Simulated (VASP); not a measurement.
# Ti3Nb (Pm-3m) in VASP: single point with LDA

Aim: the single point of Ti3Nb with LDA.

Everything below comes from runs of VASP 6.6.1. Logs are shortened: lines on timing, memory, paths and dates and some standing lists are left out, and cuts for length are marked.

**1. The cell of the first run**

The structure is cubic, space group Pm-3m (No. 221). The conventional cell has a = 4.133 Å, b = 4.133 Å, c = 4.133 Å, α = 90.00°, β = 90.00°, γ = 90.00°. Within 3.8 Å of Ti (site symmetry 4/mmm) lie 8 Ti at 2.92 Å and 4 Nb at 2.92 Å. Nb (site symmetry m-3m) has 12 Ti at 2.92 Å within 3.8 Å.

**2. Single point, LDA**

Input file INCAR:

```
SYSTEM = Ti3Nb
ALGO = Normal
EDIFF = 1E-6
ENCUT = 500
GGA_COMPAT = .FALSE.
ISIF = 2
ISMEAR = -1
LASPH = .TRUE.
LCHARG = .FALSE.
LREAL = .FALSE.
LWAVE = .FALSE.
NBANDS = 32
NELM = 120
PREC = Accurate
SIGMA = 0.05
```

Input file KPOINTS:

```
k-points
0
G
  6 6 6
  0 0 0
```

Input file POSCAR:

```
Ti3Nb
1.0
    4.1334330000      0.0000000000      0.0000000000
    0.0000000000      4.1334330000      0.0000000000
    0.0000000000      0.0000000000      4.1334330000
Ti Nb
3 1
Direct
    0.0000000000      0.5000000000      0.5000000000
    0.5000000000      0.0000000000      0.5000000000
    0.5000000000      0.5000000000      0.0000000000
    0.0000000000      0.0000000000      0.0000000000
```

Potentials or basis: VASP PAW LDA potentials, release 64 (Ti_sv, Nb_sv).

On the command line:

```sh
> cat potpaw_LDA.64/Ti_sv/POTCAR potpaw_LDA.64/Nb_sv/POTCAR > POTCAR
> mpirun -np 1 vasp_std > vasp.out
```

OUTCAR:

```text
SYSTEM = Ti3Nb
   EDIFF = 1E-6
   ENCUT = 500
   ISIF = 2
   ISMEAR = -1
   LASPH = .TRUE.
   LREAL = .FALSE.
   NELM = 120
   PREC = Accurate

 ion  position               nearest neighbor table
   1  0.000  0.500  0.500-   4 2.92   4 2.92   4 2.92   4 2.92
   2  0.500  0.000  0.500-   4 2.92   4 2.92   4 2.92   4 2.92
   3  0.500  0.500  0.000-   4 2.92   4 2.92   4 2.92   4 2.92
   4  0.000  0.000  0.000-   1 2.92   2 2.92   3 2.92   1 2.92   2 2.92   1 2.92   3 2.92   1 2.92
                             2 2.92   3 2.92   2 2.92   3 2.92

  LATTYP: Found a simple cubic cell.
 ALAT       =     4.1334330000

  Lattice vectors:

 A1 = (   4.1334330000,   0.0000000000,   0.0000000000)
 A2 = (   0.0000000000,   4.1334330000,   0.0000000000)
 A3 = (   0.0000000000,   0.0000000000,   4.1334330000)

Analysis of symmetry for initial positions (statically):
=====================================================================
 Subroutine PRICEL returns:
 Original cell was already a primitive cell.

 Routine SETGRP: Setting up the symmetry group for a
 simple cubic supercell.

 Subroutine GETGRP returns: Found 48 space group operations
 (whereof 48 operations were pure point group operations)
 out of a pool of 48 trial point group operations.

The static configuration has the point symmetry O_h .

Analysis of symmetry for dynamics (positions and initial velocities):
=====================================================================
 Subroutine PRICEL returns:
 Original cell was already a primitive cell.

 Routine SETGRP: Setting up the symmetry group for a
 simple cubic supercell.

 Subroutine GETGRP returns: Found 48 space group operations
 (whereof 48 operations were pure point group operations)
 out of a pool of 48 trial point group operations.

The dynamic configuration has the point symmetry O_h .

 Subroutine INISYM returns: Found 48 space group operations
 (whereof 48 operations are pure point group operations),
 and found     1 'primitive' translations

----------------------------------------------------------------------------------------

                                     Primitive cell

  volume of cell :      70.6208

  direct lattice vectors                    reciprocal lattice vectors
     4.133433000  0.000000000  0.000000000     0.241929650  0.000000000  0.000000000
     0.000000000  4.133433000  0.000000000     0.000000000  0.241929650  0.000000000
     0.000000000  0.000000000  4.133433000     0.000000000  0.000000000  0.241929650

  length of vectors
     4.133433000  4.133433000  4.133433000     0.241929650  0.241929650  0.241929650

  position of ions in fractional coordinates (direct lattice)
     0.000000000  0.500000000  0.500000000
     0.500000000  0.000000000  0.500000000
     0.500000000  0.500000000  0.000000000
     0.000000000  0.000000000  0.000000000

  ion indices of the primitive-cell ions
   primitive index   ion index
                 1           1
                 2           2
                 3           3
                 4           4

----------------------------------------------------------------------------------------

 KPOINTS: k-points

Automatic generation of k-mesh.
 Grid dimensions read from file:
 generate k-points for:    6    6    6

 Generating k-lattice:

  Cartesian coordinates                     Fractional coordinates (reciprocal lattice)
     0.040321608  0.000000000  0.000000000     0.166666667  0.000000000  0.000000000
     0.000000000  0.040321608  0.000000000     0.000000000  0.166666667  0.000000000
     0.000000000  0.000000000  0.040321608     0.000000000  0.000000000  0.166666667

  Length of vectors
     0.040321608  0.040321608  0.040321608

  Shift w.r.t. Gamma in fractional coordinates (k-lattice)
     0.000000000  0.000000000  0.000000000

 Subroutine IBZKPT returns following result:
 ===========================================

 Found     20 irreducible k-points:

 Following reciprocal coordinates:
            Coordinates               Weight
  0.000000  0.000000  0.000000      1.000000
  0.166667  0.000000  0.000000      6.000000
  0.333333  0.000000  0.000000      6.000000
  0.500000  0.000000  0.000000      3.000000
  0.166667  0.166667  0.000000     12.000000
  0.333333  0.166667  0.000000     24.000000
[... 12 lines left out ...]
  0.500000  0.500000  0.333333      6.000000
  0.500000  0.500000  0.500000      1.000000
   k-points           NKPTS =     20   k-points in BZ     NKDIM =     20   number of bands    NBANDS=     32
   number of dos      NEDOS =    301   number of ions     NIONS =      4
   total plane-waves  NPLWV =  27000
   dimension x,y,z NGX =    30 NGY =   30 NGZ =   30
   dimension x,y,z NGXF=    60 NGYF=   60 NGZF=   60
   ions per type =               3   1
   NGX,Y,Z   is equivalent  to a cutoff of  12.07, 12.07, 12.07 a.u.
   NGXF,Y,Z  is equivalent  to a cutoff of  24.13, 24.13, 24.13 a.u.
 SYSTEM =  Ti3Nb
   PREC   = accura    normal or accurate (medium, high low for compatibility)
   ISTART =      0    job   : 0-new  1-cont  2-samecut
   ICHARG =      2    charge: 1-file 2-atom 10-const
   ISPIN  =      1    spin polarized calculation?
   LNONCOLLINEAR =      F non collinear calculations
   LSORBIT =      F    spin-orbit coupling
   LASPH  =      T    aspherical Exc in radial PAW
   ENCUT  =  500.0 eV  36.75 Ry    6.06 a.u.   7.54  7.54  7.54*2*pi/ulx,y,z
   NELM   =    120;   NELMIN=  2; NELMDL= -5     # of ELM steps
   EDIFF  = 0.1E-05   stopping-criterion for ELM
   LREAL  =      F    real-space projection
   EDIFFG = 0.1E-04   stopping-criterion for IOM
   NSW    =      0    number of steps for IOM
   IBRION =     -1    ionic relax: 0-MD 1-quasi-New 2-CG
   NFREE  =      0    steps in history (QN), initial steepest desc. (CG)
   ISIF   =      2    stress and relaxation
   ISYM   =      2    0-nonsym 1-usesym 2-fastsym
   POTIM  = 0.5000    time-step for ionic-motion
   TEBEG  =    0.0;   TEEND  =   0.0 temperature during run
   PSTRESS=    0.0 pullay stress
   NELECT =      49.0000    total number of electrons
   NUPDOWN=      -1.0000    fix difference up-down
   EMIN   =  10.00;   EMAX   =-10.00  energy-range for DOS
   EFERMI =   0.00;   METHOD = LEGACY
   ISMEAR =    -1;   SIGMA  =   0.05  broadening in eV -4-tet -1-fermi 0-gaus
   EFERMI_NEDOS =   21; number of points for ismear=-14 and -15
   IALGO  =     38    algorithm
   IMIX   =      4    mixing-type and parameters
     AMIX     =   0.40;   BMIX     =  1.00
     AMIX_MAG =   1.60;   BMIX_MAG =  1.00
  volume/ion in A,a.u.               =      17.66       119.14
  Fermi-wavevector in a.u.,A,eV,Ry     =   1.449314  2.738807 28.579206  2.100512
  Thomas-Fermi vector in A             =   2.567055
   LORBIT       =      0    0 simple, 1 ext, 2 COOP (PROOUT), +10 PAW based schemes
   GGA     = CA    functional components
   LHFCALC =     F    Hartree Fock is set to
   AEXX    =    0.0000 exact exchange contribution
   IVDW    =     0    specifies the selected vdW correction
   LEPSILON=     F    determine dielectric tensor
   LRPA    =     F    only Hartree local field effects (RPA)
 non-spin polarized calculation
  energy-cutoff  :      500.00
  volume of cell :       70.62
 maximum number of plane-waves:      1856
   NGX = 15   NGY = 15   NGZ = 15

 number of electron      49.0000026 magnetization

 Free energy of the ion-electron system (eV)
  ---------------------------------------------------
  ext. energy  EPLUGINS =         0.00000000
  ---------------------------------------------------
  free energy    TOTEN  =       -36.43213208 eV

  energy without entropy =      -36.38593638  energy(sigma->0) =      -36.40903423

 E-fermi :   8.7951     XC(G=0): -11.9969

 val. band max:        8.7747240453   @ k =   0.3333   0.3333   0.1667
 cond. band min:       8.8329090010   @ k =   0.5000   0.5000   0.1667
 fundamental gap:      0.0581849557
 Fermi energy:         8.7950910035

 k-point     1 :       0.0000    0.0000    0.0000
  band No.  band energies     occupation
      1     -47.2978      2.00000
      2     -47.1724      2.00000
      3     -47.1724      2.00000
      4     -45.3442      2.00000
      5     -24.1142      2.00000
      6     -24.1142      2.00000
[... 24 lines left out ...]
     31      11.8412      0.00000
     32      12.1409      0.00000

 k-point     2 :       0.1667    0.0000    0.0000
  band No.  band energies     occupation
      1     -47.2899      2.00000
      2     -47.1796      2.00000
      3     -47.1724      2.00000
      4     -45.3450      2.00000
      5     -24.0936      2.00000
      6     -24.0936      2.00000
[... 24 lines left out ...]
     31      11.2571      0.00000
     32      11.8791      0.00000

 k-point     3 :       0.3333    0.0000    0.0000
  band No.  band energies     occupation
      1     -47.2696      2.00000
      2     -47.1984      2.00000
      3     -47.1721      2.00000
      4     -45.3466      2.00000
      5     -24.0418      2.00000
      6     -24.0418      2.00000
[... 24 lines left out ...]
     31      11.1166      0.00000
     32      11.4803      0.00000

 k-point     4 :       0.5000    0.0000    0.0000
  band No.  band energies     occupation
      1     -47.2531      2.00000
      2     -47.2143      2.00000
      3     -47.1720      2.00000
      4     -45.3474      2.00000
      5     -24.0030      2.00000
      6     -24.0030      2.00000
[... 24 lines left out ...]
     31      10.6702      0.00000
     32      10.7797      0.00000

 k-point     5 :       0.1667    0.1667    0.0000
  band No.  band energies     occupation
      1     -47.2825      2.00000
      2     -47.1825      2.00000
      3     -47.1761      2.00000
      4     -45.3457      2.00000
      5     -24.0920      2.00000
      6     -24.0734      2.00000
[... 444 lines left out ...]
     31       9.9115      0.00000
     32       9.9382      0.00000

 k-point    18 :       0.5000    0.3333    0.3333
  band No.  band energies     occupation
      1     -47.2221      2.00000
      2     -47.2121      2.00000
      3     -47.2019      2.00000
      4     -45.3479      2.00000
      5     -24.1618      2.00000
      6     -24.0793      2.00000
[... 24 lines left out ...]
     31       9.7004      0.00000
     32       9.7626      0.00000

 k-point    19 :       0.5000    0.5000    0.3333
  band No.  band energies     occupation
      1     -47.2119      2.00000
      2     -47.2119      2.00000
      3     -47.2119      2.00000
      4     -45.3478      2.00000
      5     -24.1853      2.00000
      6     -24.1052      2.00000
[... 24 lines left out ...]
     31       9.5394      0.00000
     32       9.5422      0.00000

 k-point    20 :       0.5000    0.5000    0.5000
  band No.  band energies     occupation
      1     -47.2118      2.00000
      2     -47.2118      2.00000
      3     -47.2118      2.00000
      4     -45.3475      2.00000
      5     -24.2185      2.00000
      6     -24.1191      2.00000
[... 24 lines left out ...]
     31       9.7855      0.00000
     32       9.7855      0.00000

------------------------ aborting loop because EDIFF is reached ----------------------------------------

  FORCE on cell =-STRESS in cart. coord.  units (eV):
  Direction    XX          YY          ZZ          XY          YZ          ZX
  --------------------------------------------------------------------------------------
  -------------------------------------------------------------------------------------
  Total       -4.1252978     -4.1252978     -4.1252978     -0.0000000     -0.0000000      0.0000000
  in kB      -93.5908051    -93.5908051    -93.5908051     -0.0000000     -0.0000000      0.0000000
  external PRESSURE =     -93.5908051 kB  Pullay stress =       0.0000000 kB

 VOLUME and BASIS-vectors are now :
 -----------------------------------------------------------------------------
  energy-cutoff  :      500.00
  volume of cell :       70.62
      direct lattice vectors                 reciprocal lattice vectors
     4.133433000  0.000000000  0.000000000     0.241929650  0.000000000  0.000000000
     0.000000000  4.133433000  0.000000000     0.000000000  0.241929650  0.000000000
     0.000000000  0.000000000  4.133433000     0.000000000  0.000000000  0.241929650

 POSITION                                       TOTAL-FORCE (eV/Angst)
 -----------------------------------------------------------------------------------
      0.00000      2.06672      2.06672         0.000000      0.000000      0.000000
      2.06672      0.00000      2.06672         0.000000      0.000000      0.000000
      2.06672      2.06672      0.00000         0.000000      0.000000      0.000000
      0.00000      0.00000      0.00000         0.000000      0.000000      0.000000
 -----------------------------------------------------------------------------------
    total drift:                                0.000000      0.000000     -0.000000

  FREE ENERGIE OF THE ION-ELECTRON SYSTEM (eV)
  ---------------------------------------------------
  free  energy   TOTEN  =       -36.4321320840 eV

  energy  without entropy=      -36.3859363830  energy(sigma->0) =      -36.40903423
```

It took 28 s on 1 thread of Intel Xeon 8481C, shared host; peak memory 0.17 GiB.

Results:

```yaml
Free_energy: -36.4321 eV
Pressure: -9.4 GPa
Band_gap_on_the_k_mesh: zero (an odd number of electrons rules out a gap without spin polarisation)
```

Levels at points of the mesh, in eV from the Fermi level:
```tsv
k point	band 22	band 23	band 24	band 25	band 26	band 27
(0.00, 0.00, 0.00)	-2.21	-2.21	0.64	0.64	0.64	2.40
(0.50, 0.00, 0.00)	-0.90	-0.90	-0.70	-0.35	-0.35	0.93
(0.50, 0.50, 0.00)	-0.87	-0.64	-0.46	-0.32	-0.23	-0.14
(0.50, 0.50, 0.50)	0.28	0.52	0.52	0.52	0.59	0.59
```

Caveat: the cell stands under tension.

The gap in the log of VASP goes by the Fermi energy; the results here count the filled bands.